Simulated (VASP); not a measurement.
# CdS (Greenockite) (P6_3mc) in VASP: vibrations by perturbation theory with LDA

Aim: the vibrations by perturbation theory of CdS (Greenockite) with LDA.

All numbers are computed with VASP 6.6.1; they aren't measurements. Logs are shortened: lines on timing, memory, paths and dates and some standing lists are left out, and cuts for length are marked.

### 1 The cell of the first run

The structure is hexagonal, space group P6_3mc (No. 186). The conventional cell has a = 4.077 Å, b = 4.077 Å, c = 6.645 Å, α = 90.00°, β = 90.00°, γ = 120.00°. Within 3.3 Å of Cd (site symmetry 3m) lie 4 S at 2.49 to 2.50 Å. Within 3.3 Å of S (site symmetry 3m) lie 4 Cd at 2.49 to 2.50 Å.

### 2 Vibrations by perturbation theory, LDA

INCAR

```
SYSTEM = CdS
ALGO = Normal
EDIFF = 1E-8
ENCUT = 520
IBRION = 8
ISIF = 2
ISMEAR = 0
LASPH = .True.
LCHARG = .True.
LEPSILON = .True.
LREAL = .False.
LWAVE = .False.
NBANDS = 26
NELM = 100
NSW = 1
PREC = Accurate
SIGMA = 0.01
```

KPOINTS

```
k-points
0
Gamma
  9 9 6
  0 0 0
```

POSCAR

```
CdS
1.0
    4.0774285364      0.0000000000      0.0000000000
   -2.0387142682      3.5311566946      0.0000000000
    0.0000000000      0.0000000000      6.6445373090
Cd S
2 2
Direct
    0.3333333333      0.6666666667     -0.0005355437
    0.6666666667      0.3333333333      0.4994644563
    0.3333333333      0.6666666667      0.3755355437
    0.6666666667      0.3333333333      0.8755355437
```

Potentials or basis: VASP PAW LDA potentials, release 64 (Cd, S).

Started as:

```console
> cat potpaw_LDA.64/Cd/POTCAR potpaw_LDA.64/S/POTCAR > POTCAR
> mpirun -np 1 vasp_std > vasp.out
```

OUTCAR:

```text
SYSTEM = CdS
   EDIFF = 1E-8
   ENCUT = 520
   IBRION = 8
   ISIF = 2
   ISMEAR = 0
   LASPH = .True.
   LEPSILON = .True.
   LREAL = .False.
   NELM = 100
   NSW = 1
   PREC = Accurate

 ion  position               nearest neighbor table
   1  0.333  0.667  0.999-   4 2.49   4 2.49   4 2.49   3 2.50
   2  0.667  0.333  0.499-   3 2.49   3 2.49   3 2.49   4 2.50
   3  0.333  0.667  0.376-   2 2.49   2 2.49   2 2.49   1 2.50
   4  0.667  0.333  0.876-   1 2.49   1 2.49   1 2.49   2 2.50

  LATTYP: Found a hexagonal cell.
 ALAT       =     4.0774285364
 C/A-ratio  =     1.6295901325

  Lattice vectors:

 A1 = (   4.0774285364,   0.0000000000,   0.0000000000)
 A2 = (  -2.0387142682,   3.5311566946,   0.0000000000)
 A3 = (   0.0000000000,   0.0000000000,   6.6445373090)

Analysis of symmetry for initial positions (statically):
=====================================================================
 Subroutine PRICEL returns:
 Original cell was already a primitive cell.

 Routine SETGRP: Setting up the symmetry group for a
 hexagonal supercell.

 Subroutine GETGRP returns: Found 12 space group operations
 (whereof  6 operations were pure point group operations)
 out of a pool of 24 trial point group operations.

The static configuration has the point symmetry C_3v.
 The point group associated with its full space group is C_6v.

Analysis of symmetry for dynamics (positions and initial velocities):
=====================================================================
 Subroutine PRICEL returns:
 Original cell was already a primitive cell.

 Routine SETGRP: Setting up the symmetry group for a
 hexagonal supercell.

 Subroutine GETGRP returns: Found 12 space group operations
 (whereof  6 operations were pure point group operations)
 out of a pool of 24 trial point group operations.

The dynamic configuration has the point symmetry C_3v.
 The point group associated with its full space group is C_6v.

 Subroutine INISYM returns: Found 12 space group operations
 (whereof  6 operations are pure point group operations),
 and found     1 'primitive' translations

----------------------------------------------------------------------------------------

                                     Primitive cell

  volume of cell :      95.6683

  direct lattice vectors                    reciprocal lattice vectors
     4.077428536  0.000000000  0.000000000     0.245252612  0.141596662  0.000000000
    -2.038714268  3.531156695  0.000000000     0.000000000  0.283193323  0.000000000
     0.000000000  0.000000000  6.644537309     0.000000000  0.000000000  0.150499569

  length of vectors
     4.077428536  4.077428536  6.644537309     0.283193323  0.283193323  0.150499569

  position of ions in fractional coordinates (direct lattice)
     0.333333333  0.666666667  0.999464456
     0.666666667  0.333333333  0.499464456
     0.333333333  0.666666667  0.375535544
     0.666666667  0.333333333  0.875535544

  ion indices of the primitive-cell ions
   primitive index   ion index
                 1           1
                 2           2
                 3           3
[... 884 lines left out ...]
     0.32645  0.00000  0.00000
     0.00000  0.32645 -0.00000
     0.00000  0.00000 -0.67682

[... ionic steps 4 to 9 ...]

--------------------------------------- Ionic step       10  -------------------------------------------

------------------------ aborting loop because EDIFF is reached ----------------------------------------

[... ionic steps 11 to 11 ...]

--------------------------------------- Ionic step       12  -------------------------------------------

 Free energy of the ion-electron system (eV)
  ---------------------------------------------------
  ---------------------------------------------------
  free energy    TOTEN  =        -0.12075313 eV

  energy without entropy =       -0.12075313

------------------------ aborting loop because EDIFF is reached ----------------------------------------

 INTERNAL STRAIN TENSOR  FOR ION    3  DIRECTION 3   (eV/Angst):
 -----------------------------------------------------------------------------
     4.45553 -0.00000  0.00000
     0.00000  4.45553  0.00000
     0.00000 -0.00000 -8.57527

 MACROSCOPIC STATIC DIELECTRIC TENSOR (including local field effects in DFT)
 ------------------------------------------------------
           6.569465     0.000000     0.000000
           0.000000     6.569465     0.000000
           0.000000     0.000000     6.593735
 ------------------------------------------------------

 PIEZOELECTRIC TENSOR (including local field effects)  for field in x, y, z        (e  Angst)
          XX          YY          ZZ          XY          YZ          ZX
  --------------------------------------------------------------------------------
  x     0.00000    -0.00000     0.00000    -0.00000     0.00000     2.03117
  y     0.00000     0.00000     0.00000    -0.00000     2.03117     0.00000
  z     1.94926     1.94926    -4.04141     0.00000     0.00000     0.00000

 PIEZOELECTRIC TENSOR (including local field effects)  for field in x, y, z        (C/m^2)
          XX          YY          ZZ          XY          YZ          ZX
  --------------------------------------------------------------------------------
  x     0.00000    -0.00000     0.00000    -0.00000     0.00000     0.34016
  y     0.00000     0.00000     0.00000    -0.00000     0.34016     0.00000
  z     0.32645     0.32645    -0.67682     0.00000     0.00000     0.00000

 BORN EFFECTIVE CHARGES (including local field effects) (in |e|, cummulative output)
 ---------------------------------------------------------------------------------
 ion    1
    1     2.07902     0.00000     0.00000
    2     0.00000     2.07902     0.00000
    3     0.00000    -0.00000     2.17204
 ion    2
    1     2.07902    -0.00000     0.00000
    2     0.00000     2.07902     0.00000
    3     0.00000     0.00000     2.17204
 ion    3
    1    -2.07902    -0.00000     0.00000
    2    -0.00000    -2.07902     0.00000
    3    -0.00000     0.00000    -2.17204
 ion    4
    1    -2.07902     0.00000     0.00000
    2    -0.00000    -2.07902     0.00000
    3     0.00000     0.00000    -2.17204

 INTERNAL STRAIN TENSOR FOR ION    4 for displacements in x,y,z  (eV/Angst):
          X           Y           Z          XY          YZ          ZX
  --------------------------------------------------------------------------------
  x     0.00000     0.00000     0.00000     7.44177    -0.00000     4.62389
  y     7.44177    -7.44177     0.00000     0.00000     4.21419    -0.00000
  z     4.45553     4.45553    -8.57527     0.00000    -0.00000     0.00000

 SECOND DERIVATIVES (NOT SYMMETRIZED)
 ------------------------------------
               1X          1Y          1Z          2X          2Y          2Z          3X          3Y          3Z          4X          4Y          4Z
  1X    -5.762232   -0.000000    0.000000   -0.067787   -0.000000   -0.000000    0.062334    0.000000    0.000000    5.767685    0.000000    0.000000
  1Y     0.000000   -5.762232    0.000000    0.000000   -0.067787    0.000000    0.000000    0.062334    0.000000    0.000000    5.767685    0.000000
  1Z     0.000000    0.000000   -7.216882    0.000000    0.000000    1.715075   -0.000000    0.000000    4.237582    0.000000    0.000000    1.264225
  2X    -0.067787   -0.000000    0.000000   -5.762232    0.000000    0.000000    5.767685    0.000000    0.000000    0.062334   -0.000000    0.000000
  2Y    -0.000000   -0.067787    0.000000   -0.000000   -5.762232    0.000000    0.000000    5.767685    0.000000    0.000000    0.062334    0.000000
  2Z     0.000000    0.000000    1.715075    0.000000    0.000000   -7.216882    0.000000    0.000000    1.264225    0.000000   -0.000000    4.237582
  3X     0.042861    0.000000    0.000000    5.746658    0.000000    0.000000   -6.309989    0.000000    0.000000    0.520470   -0.000000   -0.000000
  3Y    -0.000000    0.042861    0.000000   -0.000000    5.746658    0.000000   -0.000000   -6.309989    0.000000   -0.000000    0.520470    0.000000
  3Z     0.000000    0.000000    4.212377    0.000000   -0.000000    1.249828    0.000000    0.000000   -8.218578    0.000000    0.000000    2.756373
  4X     5.746658    0.000000    0.000000    0.042861    0.000000   -0.000000    0.520470   -0.000000    0.000000   -6.309989    0.000000    0.000000
  4Y     0.000000    5.746658    0.000000   -0.000000    0.042861   -0.000000   -0.000000    0.520470    0.000000   -0.000000   -6.309989    0.000000
  4Z     0.000000    0.000000    1.249828    0.000000    0.000000    4.212377    0.000000   -0.000000    2.756373    0.000000    0.000000   -8.218578

 Eigenvectors and eigenvalues of the dynamical matrix
 ----------------------------------------------------

   1 f  =    9.265321 THz    58.215728 2PiTHz  309.057836 cm-1    38.318271 meV
             X         Y         Z           dx          dy          dz
     -0.000000  2.354104  6.640979    -0.000000    0.000000    0.126534
      2.038714  1.177052  3.318710     0.000000   -0.000000   -0.126534
     -0.000000  2.354104  2.495260    -0.000000    0.000000   -0.695693
      2.038714  1.177052  5.817529     0.000000   -0.000000    0.695693
[... 71 lines left out ...]
  12 f/i=    0.011010 THz     0.069180 2PiTHz    0.367266 cm-1     0.045535 meV
             X         Y         Z           dx          dy          dz
     -0.000000  2.354104  6.640979    -0.000000    0.000000    0.623219
      2.038714  1.177052  3.318710    -0.000000    0.000000    0.623219
     -0.000000  2.354104  2.495260    -0.000000    0.000000    0.334063
      2.038714  1.177052  5.817529    -0.000000    0.000000    0.334063

--------------------------------------------------------------------------------------------------------

 MACROSCOPIC STATIC DIELECTRIC TENSOR IONIC CONTRIBUTION
 ------------------------------------------------------
           2.814378    -0.000000     0.000000
          -0.000000     2.814378    -0.000000
           0.000000    -0.000000     3.255522
 ------------------------------------------------------

 ELASTIC MODULI CONTR FROM IONIC RELAXATION (kBar)
 Direction    XX          YY          ZZ          XY          YZ          ZX
 --------------------------------------------------------------------------------
 XX        -392.6606    150.5837    232.8049      0.0000     -0.0000     -0.0000
 YY         150.5837   -392.6606    232.8049     -0.0000      0.0000      0.0000
 ZZ         232.8049    232.8049   -447.7762     -0.0000     -0.0000      0.0000
 XY           0.0000     -0.0000     -0.0000   -271.6221     -0.0000     -0.0000
 YZ          -0.0000      0.0000     -0.0000     -0.0000   -111.0301      0.0000
 ZX          -0.0000      0.0000      0.0000     -0.0000      0.0000   -116.8473
 --------------------------------------------------------------------------------

 PIEZOELECTRIC TENSOR IONIC CONTR  for field in x, y, z        (C/m^2)
          XX          YY          ZZ          XY          YZ          ZX
  --------------------------------------------------------------------------------
  x    -0.00000     0.00000     0.00000    -0.00000     0.00000    -0.53960
  y    -0.00000     0.00000    -0.00000    -0.00000    -0.52600     0.00000
  z    -0.59067    -0.59067     1.13609     0.00000     0.00000    -0.00000
```

It took 24 min on 1 thread of AMD EPYC 9R45 (Zen 5), shared host; peak memory 1.2 GiB.

What came out:

```
Electronic dielectric tensor (diagonal)                 : 6.57, 6.57, 6.59
Born charges (mean of the diagonal)                     : Cd +2.11; S -2.11 e
Highest phonon frequency at Γ, LO-TO splitting left out : 309 cm⁻¹
```

Phonon frequencies in cm⁻¹ (negative: imaginary):
```tsv
q point	frequencies
(0.000, 0.000, 0.000)	0 0 0 43 43 138 244 251 251 264 264 309
```

Electronic dielectric tensor:
```
6.57 0.00 0.00
0.00 6.57 0.00
0.00 0.00 6.59
```

Born effective charge tensors (e):
atom 1, Cd
```
2.08 0.00 0.00
0.00 2.08 0.00
0.00 0.00 2.17
```
atom 2, Cd
```
2.08 0.00 0.00
0.00 2.08 0.00
0.00 0.00 2.17
```
atom 3, S
```
-2.08  0.00  0.00
 0.00 -2.08  0.00
 0.00  0.00 -2.17
```
atom 4, S
```
-2.08  0.00  0.00
 0.00 -2.08  0.00
 0.00  0.00 -2.17
```
